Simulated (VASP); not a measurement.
# GdPd3 (Pm-3m) in VASP: single point with PBEsol+U

Aim: the single point of GdPd3 with PBEsol+U.

Everything below comes from runs of VASP 6.6.1. Logs are shortened: lines on timing, memory, paths and dates and some standing lists are left out, and cuts for length are marked.

**1. The cell of the first run**

The structure is cubic, space group Pm-3m (No. 221). The conventional cell has a = 4.080 Å, b = 4.080 Å, c = 4.080 Å, α = 90.00°, β = 90.00°, γ = 90.00°. Gd (site symmetry m-3m) has 12 Pd at 2.88 Å within 3.8 Å. Pd (site symmetry 4/mmm) has 4 Gd at 2.88 Å and 8 Pd at 2.88 Å within 3.8 Å.

**2. Single point, PBEsol+U, collinear spin, ferromagnetic start**

INCAR

```
PREC = Accurate
ENCUT = 520
EDIFF = 1E-6
ISMEAR = -1
SIGMA = 0.05
LREAL = F
LASPH = T
NELM = 150
ALGO = Normal
ISIF = 2
LWAVE = F
LCHARG = T
ISPIN = 2
MAGMOM = 7 0 0 0
LORBIT = 11
LMAXMIX = 6
LDAU = T
LDAUTYPE = 2
LDAUL = 3 -1
LDAUU = 8.4 0
LDAUJ = 0 0
LDAUPRINT = 1
GGA = PS
LELF = T
LVHAR = T
NBANDS = 36
```

KPOINTS

```
regular mesh
0
Gamma
  10 10 10
```

POSCAR

```
GdPd3
1.0
    4.0800000000      0.0000000000      0.0000000000
    0.0000000000      4.0800000000      0.0000000000
    0.0000000000      0.0000000000      4.0800000000
Gd Pd
1 3
Direct
    0.0000000000      0.0000000000      0.0000000000
    0.0000000000      0.5000000000      0.5000000000
    0.5000000000      0.0000000000      0.5000000000
    0.5000000000      0.5000000000      0.0000000000
```

Potentials or basis: VASP PAW PBE potentials, release 64 (Gd, Pd).

On the command line:

```bash
> cat potpaw_PBE.64/Gd/POTCAR potpaw_PBE.64/Pd/POTCAR > POTCAR
> mpirun -np 1 vasp_std > vasp.out
```

OUTCAR:

```text
PREC = Accurate
   ENCUT = 520
   EDIFF = 1E-6
   ISMEAR = -1
   LREAL = F
   LASPH = T
   NELM = 150
   ISIF = 2
   ISPIN = 2
   LORBIT = 11
   GGA = PS

 ion  position               nearest neighbor table
   1  0.000  0.000  0.000-   2 2.88   3 2.88   4 2.88   2 2.88   3 2.88   2 2.88   4 2.88   2 2.88
                             3 2.88   4 2.88   3 2.88   4 2.88
   2  0.000  0.500  0.500-   1 2.88   3 2.88   4 2.88   1 2.88   4 2.88   1 2.88   3 2.88   1 2.88
                             3 2.88   4 2.88   4 2.88   3 2.88
   3  0.500  0.000  0.500-   1 2.88   2 2.88   4 2.88   1 2.88   4 2.88   2 2.88   4 2.88   4 2.88
                             1 2.88   2 2.88   1 2.88   2 2.88
   4  0.500  0.500  0.000-   1 2.88   2 2.88   3 2.88   2 2.88   3 2.88   1 2.88   3 2.88   3 2.88
                             1 2.88   2 2.88   2 2.88   1 2.88

  LATTYP: Found a simple cubic cell.
 ALAT       =     4.0800000000

  Lattice vectors:

 A1 = (   4.0800000000,   0.0000000000,   0.0000000000)
 A2 = (   0.0000000000,   4.0800000000,   0.0000000000)
 A3 = (   0.0000000000,   0.0000000000,   4.0800000000)

Analysis of symmetry for initial positions (statically):
=====================================================================
 Subroutine PRICEL returns:
 Original cell was already a primitive cell.

 Routine SETGRP: Setting up the symmetry group for a
 simple cubic supercell.

 Subroutine GETGRP returns: Found 48 space group operations
 (whereof 48 operations were pure point group operations)
 out of a pool of 48 trial point group operations.

The static configuration has the point symmetry O_h .

Analysis of symmetry for dynamics (positions and initial velocities):
=====================================================================
 Subroutine PRICEL returns:
 Original cell was already a primitive cell.

 Routine SETGRP: Setting up the symmetry group for a
 simple cubic supercell.

 Subroutine GETGRP returns: Found 48 space group operations
 (whereof 48 operations were pure point group operations)
 out of a pool of 48 trial point group operations.

The dynamic configuration has the point symmetry O_h .

Analysis of structural, dynamic, and magnetic symmetry:
=====================================================================
 Subroutine PRICEL returns:
 Original cell was already a primitive cell.

 Routine SETGRP: Setting up the symmetry group for a
 simple cubic supercell.

 Subroutine GETGRP returns: Found 48 space group operations
 (whereof 48 operations were pure point group operations)
 out of a pool of 48 trial point group operations.

The overall configuration has the point symmetry O_h .

 Subroutine INISYM returns: Found 48 space group operations
 (whereof 48 operations are pure point group operations),
 and found     1 'primitive' translations

[... 132 lines left out ...]
   LRPA    =     F    only Hartree local field effects (RPA)
 spin polarized calculation
  energy-cutoff  :      520.00
  volume of cell :       67.92
 maximum number of plane-waves:      1856
   NGX = 15   NGY = 15   NGZ = 15

atom =   1  type =  1  l = 3

 onsite density matrix

spin component  1

  0.9921 -0.0000 -0.0001 -0.0000 -0.0000  0.0000  0.0000
 -0.0000  0.9930 -0.0000  0.0000 -0.0000  0.0000  0.0000
 -0.0001 -0.0000  0.9922  0.0000 -0.0000  0.0000  0.0000
 -0.0000  0.0000  0.0000  0.9920  0.0000 -0.0000 -0.0000
 -0.0000 -0.0000 -0.0000  0.0000  0.9922 -0.0000  0.0001
  0.0000  0.0000  0.0000 -0.0000 -0.0000  0.9923  0.0000
  0.0000  0.0000  0.0000 -0.0000  0.0001  0.0000  0.9921

spin component  2

  0.0047  0.0000 -0.0012 -0.0000  0.0000 -0.0000  0.0000
  0.0000  0.0052  0.0000 -0.0000 -0.0000 -0.0000 -0.0000
 -0.0012  0.0000  0.0054 -0.0000 -0.0000 -0.0000  0.0000
 -0.0000 -0.0000 -0.0000  0.0038 -0.0000  0.0000 -0.0000
  0.0000 -0.0000 -0.0000 -0.0000  0.0054  0.0000  0.0012
 -0.0000 -0.0000 -0.0000  0.0000  0.0000  0.0063 -0.0000
  0.0000 -0.0000  0.0000 -0.0000  0.0012 -0.0000  0.0047

 occupancies and eigenvectors

  o =  0.0038  v =  0.0000  0.0000  0.0000  0.0000  0.0000  0.0000  0.0000 -0.0000  0.0000 -0.0000  0.0000 -0.6124  0.0000  0.7906      0.0000  0.0000  0.0000  0.0000  0.0000  0.0000  0.0000  0.0000  0.0000  0.0000  0.0000  0.0000  0.0000  0.0000
  o =  0.0038  v =  0.0000  0.0000  0.0000  0.0000  0.0000  0.0000  0.0000  0.7906 -0.0000  0.6124  0.0001 -0.0000  0.0000  0.0000      0.0000  0.0000  0.0000  0.0000  0.0000  0.0000  0.0000  0.0000  0.0000  0.0000  0.0000  0.0000  0.0000  0.0000
  o =  0.0038  v =  0.0000  0.0000  0.0000  0.0000  0.0000  0.0000  0.0000 -0.0001  0.0000 -0.0001  1.0000  0.0000 -0.0000 -0.0000      0.0000  0.0000  0.0000  0.0000  0.0000  0.0000  0.0000  0.0000  0.0000  0.0000  0.0000  0.0000  0.0000  0.0000
  o =  0.0052  v =  0.0000  0.0000  0.0000  0.0000  0.0000  0.0000  0.0000  0.0000  1.0000  0.0000 -0.0000  0.0000  0.0000 -0.0000      0.0000  0.0000  0.0000  0.0000  0.0000  0.0000  0.0000  0.0000  0.0000  0.0000  0.0000  0.0000  0.0000  0.0000
  o =  0.0063  v =  0.0000  0.0000  0.0000  0.0000  0.0000  0.0000  0.0000  0.0000  0.0000 -0.0000  0.0000 -0.7906  0.0000 -0.6124      0.0000  0.0000  0.0000  0.0000  0.0000  0.0000  0.0000  0.0000  0.0000  0.0000  0.0000  0.0000  0.0000  0.0000
  o =  0.0063  v =  0.0000  0.0000  0.0000  0.0000  0.0000  0.0000  0.0000  0.6124  0.0000 -0.7906  0.0000  0.0000  0.0000  0.0000      0.0000  0.0000  0.0000  0.0000  0.0000  0.0000  0.0000  0.0000  0.0000  0.0000  0.0000  0.0000  0.0000  0.0000
  o =  0.0063  v =  0.0000  0.0000  0.0000  0.0000  0.0000  0.0000  0.0000 -0.0000 -0.0000  0.0000  0.0000  0.0000  1.0000  0.0000      0.0000  0.0000  0.0000  0.0000  0.0000  0.0000  0.0000  0.0000  0.0000  0.0000  0.0000  0.0000  0.0000  0.0000
  o =  0.9920  v = -0.0001 -0.0000 -0.0000  0.9847 -0.1066  0.0000  0.1376  0.0000  0.0000  0.0000  0.0000  0.0000  0.0000  0.0000      0.0000  0.0000  0.0000  0.0000  0.0000  0.0000  0.0000  0.0000  0.0000  0.0000  0.0000  0.0000  0.0000  0.0000
  o =  0.9920  v = -0.0003 -0.0000 -0.0002 -0.1740 -0.6030  0.0000  0.7785  0.0000  0.0000  0.0000  0.0000  0.0000  0.0000  0.0000      0.0000  0.0000  0.0000  0.0000  0.0000  0.0000  0.0000  0.0000  0.0000  0.0000  0.0000  0.0000  0.0000  0.0000
  o =  0.9920  v =  0.7906 -0.0000  0.6124  0.0000 -0.0002 -0.0000  0.0003  0.0000  0.0000  0.0000  0.0000  0.0000  0.0000  0.0000      0.0000  0.0000  0.0000  0.0000  0.0000  0.0000  0.0000  0.0000  0.0000  0.0000  0.0000  0.0000  0.0000  0.0000
  o =  0.9923  v = -0.0001  0.0000  0.0001  0.0000  0.0062 -1.0000  0.0048  0.0000  0.0000  0.0000  0.0000  0.0000  0.0000  0.0000      0.0000  0.0000  0.0000  0.0000  0.0000  0.0000  0.0000  0.0000  0.0000  0.0000  0.0000  0.0000  0.0000  0.0000
  o =  0.9923  v =  0.0000 -0.0000 -0.0000 -0.0000  0.7905  0.0078  0.6124  0.0000  0.0000  0.0000  0.0000  0.0000  0.0000  0.0000      0.0000  0.0000  0.0000  0.0000  0.0000  0.0000  0.0000  0.0000  0.0000  0.0000  0.0000  0.0000  0.0000  0.0000
  o =  0.9923  v =  0.6124  0.0000 -0.7906 -0.0000 -0.0000 -0.0001 -0.0000  0.0000  0.0000  0.0000  0.0000  0.0000  0.0000  0.0000      0.0000  0.0000  0.0000  0.0000  0.0000  0.0000  0.0000  0.0000  0.0000  0.0000  0.0000  0.0000  0.0000  0.0000
  o =  0.9930  v = -0.0000  1.0000  0.0000  0.0000 -0.0000  0.0000  0.0000  0.0000  0.0000  0.0000  0.0000  0.0000  0.0000  0.0000      0.0000  0.0000  0.0000  0.0000  0.0000  0.0000  0.0000  0.0000  0.0000  0.0000  0.0000  0.0000  0.0000  0.0000

 number of electron      48.0000011 magnetization       7.1029310

 Free energy of the ion-electron system (eV)
  ---------------------------------------------------
  ext. energy  EPLUGINS =         0.00000000
  ---------------------------------------------------
  free energy    TOTEN  =       -32.77351795 eV

  energy without entropy =      -32.76248979  energy(sigma->0) =      -32.76800387

 E-fermi :   7.6711     XC(G=0): -12.7938

 val. band max:        7.6508210464   @ k =   0.5000   0.0000   0.0000
 cond. band min:       7.6814526945   @ k =   0.4000   0.3000   0.2000
 fundamental gap:      0.0306316481
 Fermi energy:         7.6711120433

 spin component 1

 k-point     1 :       0.0000    0.0000    0.0000
  band No.  band energies     occupation
      1     -36.5865      1.00000
      2     -14.0067      1.00000
      3     -14.0067      1.00000
      4     -14.0067      1.00000
      5      -0.2503      1.00000
      6      -0.2503      1.00000
[... 1865 lines left out ...]
     35      16.0751      0.00000
     36      17.3021      0.00000

 [... further k-points ...]

------------------------ aborting loop because EDIFF is reached ----------------------------------------

  FORCE on cell =-STRESS in cart. coord.  units (eV):
  Direction    XX          YY          ZZ          XY          YZ          ZX
  --------------------------------------------------------------------------------------
  -------------------------------------------------------------------------------------
  Total        0.2185719      0.2185719      0.2185719     -0.0000000      0.0000000     -0.0000000
  in kB        5.1561358      5.1561358      5.1561358     -0.0000000      0.0000000     -0.0000000
  external PRESSURE =       5.1561358 kB  Pullay stress =       0.0000000 kB

 VOLUME and BASIS-vectors are now :
 -----------------------------------------------------------------------------
  energy-cutoff  :      520.00
  volume of cell :       67.92
      direct lattice vectors                 reciprocal lattice vectors
     4.080000000  0.000000000  0.000000000     0.245098039  0.000000000  0.000000000
     0.000000000  4.080000000  0.000000000     0.000000000  0.245098039  0.000000000
     0.000000000  0.000000000  4.080000000     0.000000000  0.000000000  0.245098039

 POSITION                                       TOTAL-FORCE (eV/Angst)
 -----------------------------------------------------------------------------------
      0.00000      0.00000      0.00000         0.000000      0.000000      0.000000
      0.00000      2.04000      2.04000         0.000000      0.000000      0.000000
      2.04000      0.00000      2.04000         0.000000      0.000000      0.000000
      2.04000      2.04000      0.00000         0.000000      0.000000      0.000000
 -----------------------------------------------------------------------------------
    total drift:                                0.000000      0.000000     -0.000000

  FREE ENERGIE OF THE ION-ELECTRON SYSTEM (eV)
  ---------------------------------------------------
  free  energy   TOTEN  =       -32.7735179510 eV

  energy  without entropy=      -32.7624897901  energy(sigma->0) =      -32.76800387

 total charge

# of ion       s       p       d       f       tot
--------------------------------------------------
    1        2.069   5.597   0.620   6.975  15.260
    2        0.502   0.394   8.592   0.000   9.488
    3        0.502   0.394   8.592   0.000   9.488
    4        0.502   0.394   8.592   0.000   9.488
--------------------------------------------------
tot          3.576   6.779  26.395   6.975  43.725

 magnetization (x)

# of ion       s       p       d       f       tot
--------------------------------------------------
    1        0.005  -0.067   0.074   6.906   6.918
    2        0.001   0.014  -0.039   0.000  -0.024
    3        0.001   0.014  -0.039   0.000  -0.024
    4        0.001   0.014  -0.039   0.000  -0.024
--------------------------------------------------
tot          0.008  -0.024  -0.043   6.906   6.847
```

Run time: 8.2 min. Hardware: 1 thread of AMD EPYC 7R43 (Zen 3), shared host; peak memory 0.31 GiB.

What came out:

| Item | Value |
| --- | --- |
| Free energy | -32.7735 eV |
| Pressure | 0.5 GPa |
| Net moment | 7.10 μB per cell |
| Site moments | Gd +6.92; Pd -0.02 μB |
| Valence electrons inside the program's atomic spheres | Gd 15.26; Pd 9.49 |

Eigenvalues of the final occupation matrices:
```tsv
site	spin	trace	eigenvalues
site 1 f	1	6.95	0.99 0.99 0.99 0.99 0.99 0.99 0.99
site 1 f	2	0.04	0.00 0.00 0.00 0.01 0.01 0.01 0.01
```

Caveat: the PAW data sets were made with another functional, which shifts forces and pressure a little; spin-orbit coupling is left out, which moves the levels of the heavy elements. The state reached can hang on the start; a lower one may exist.
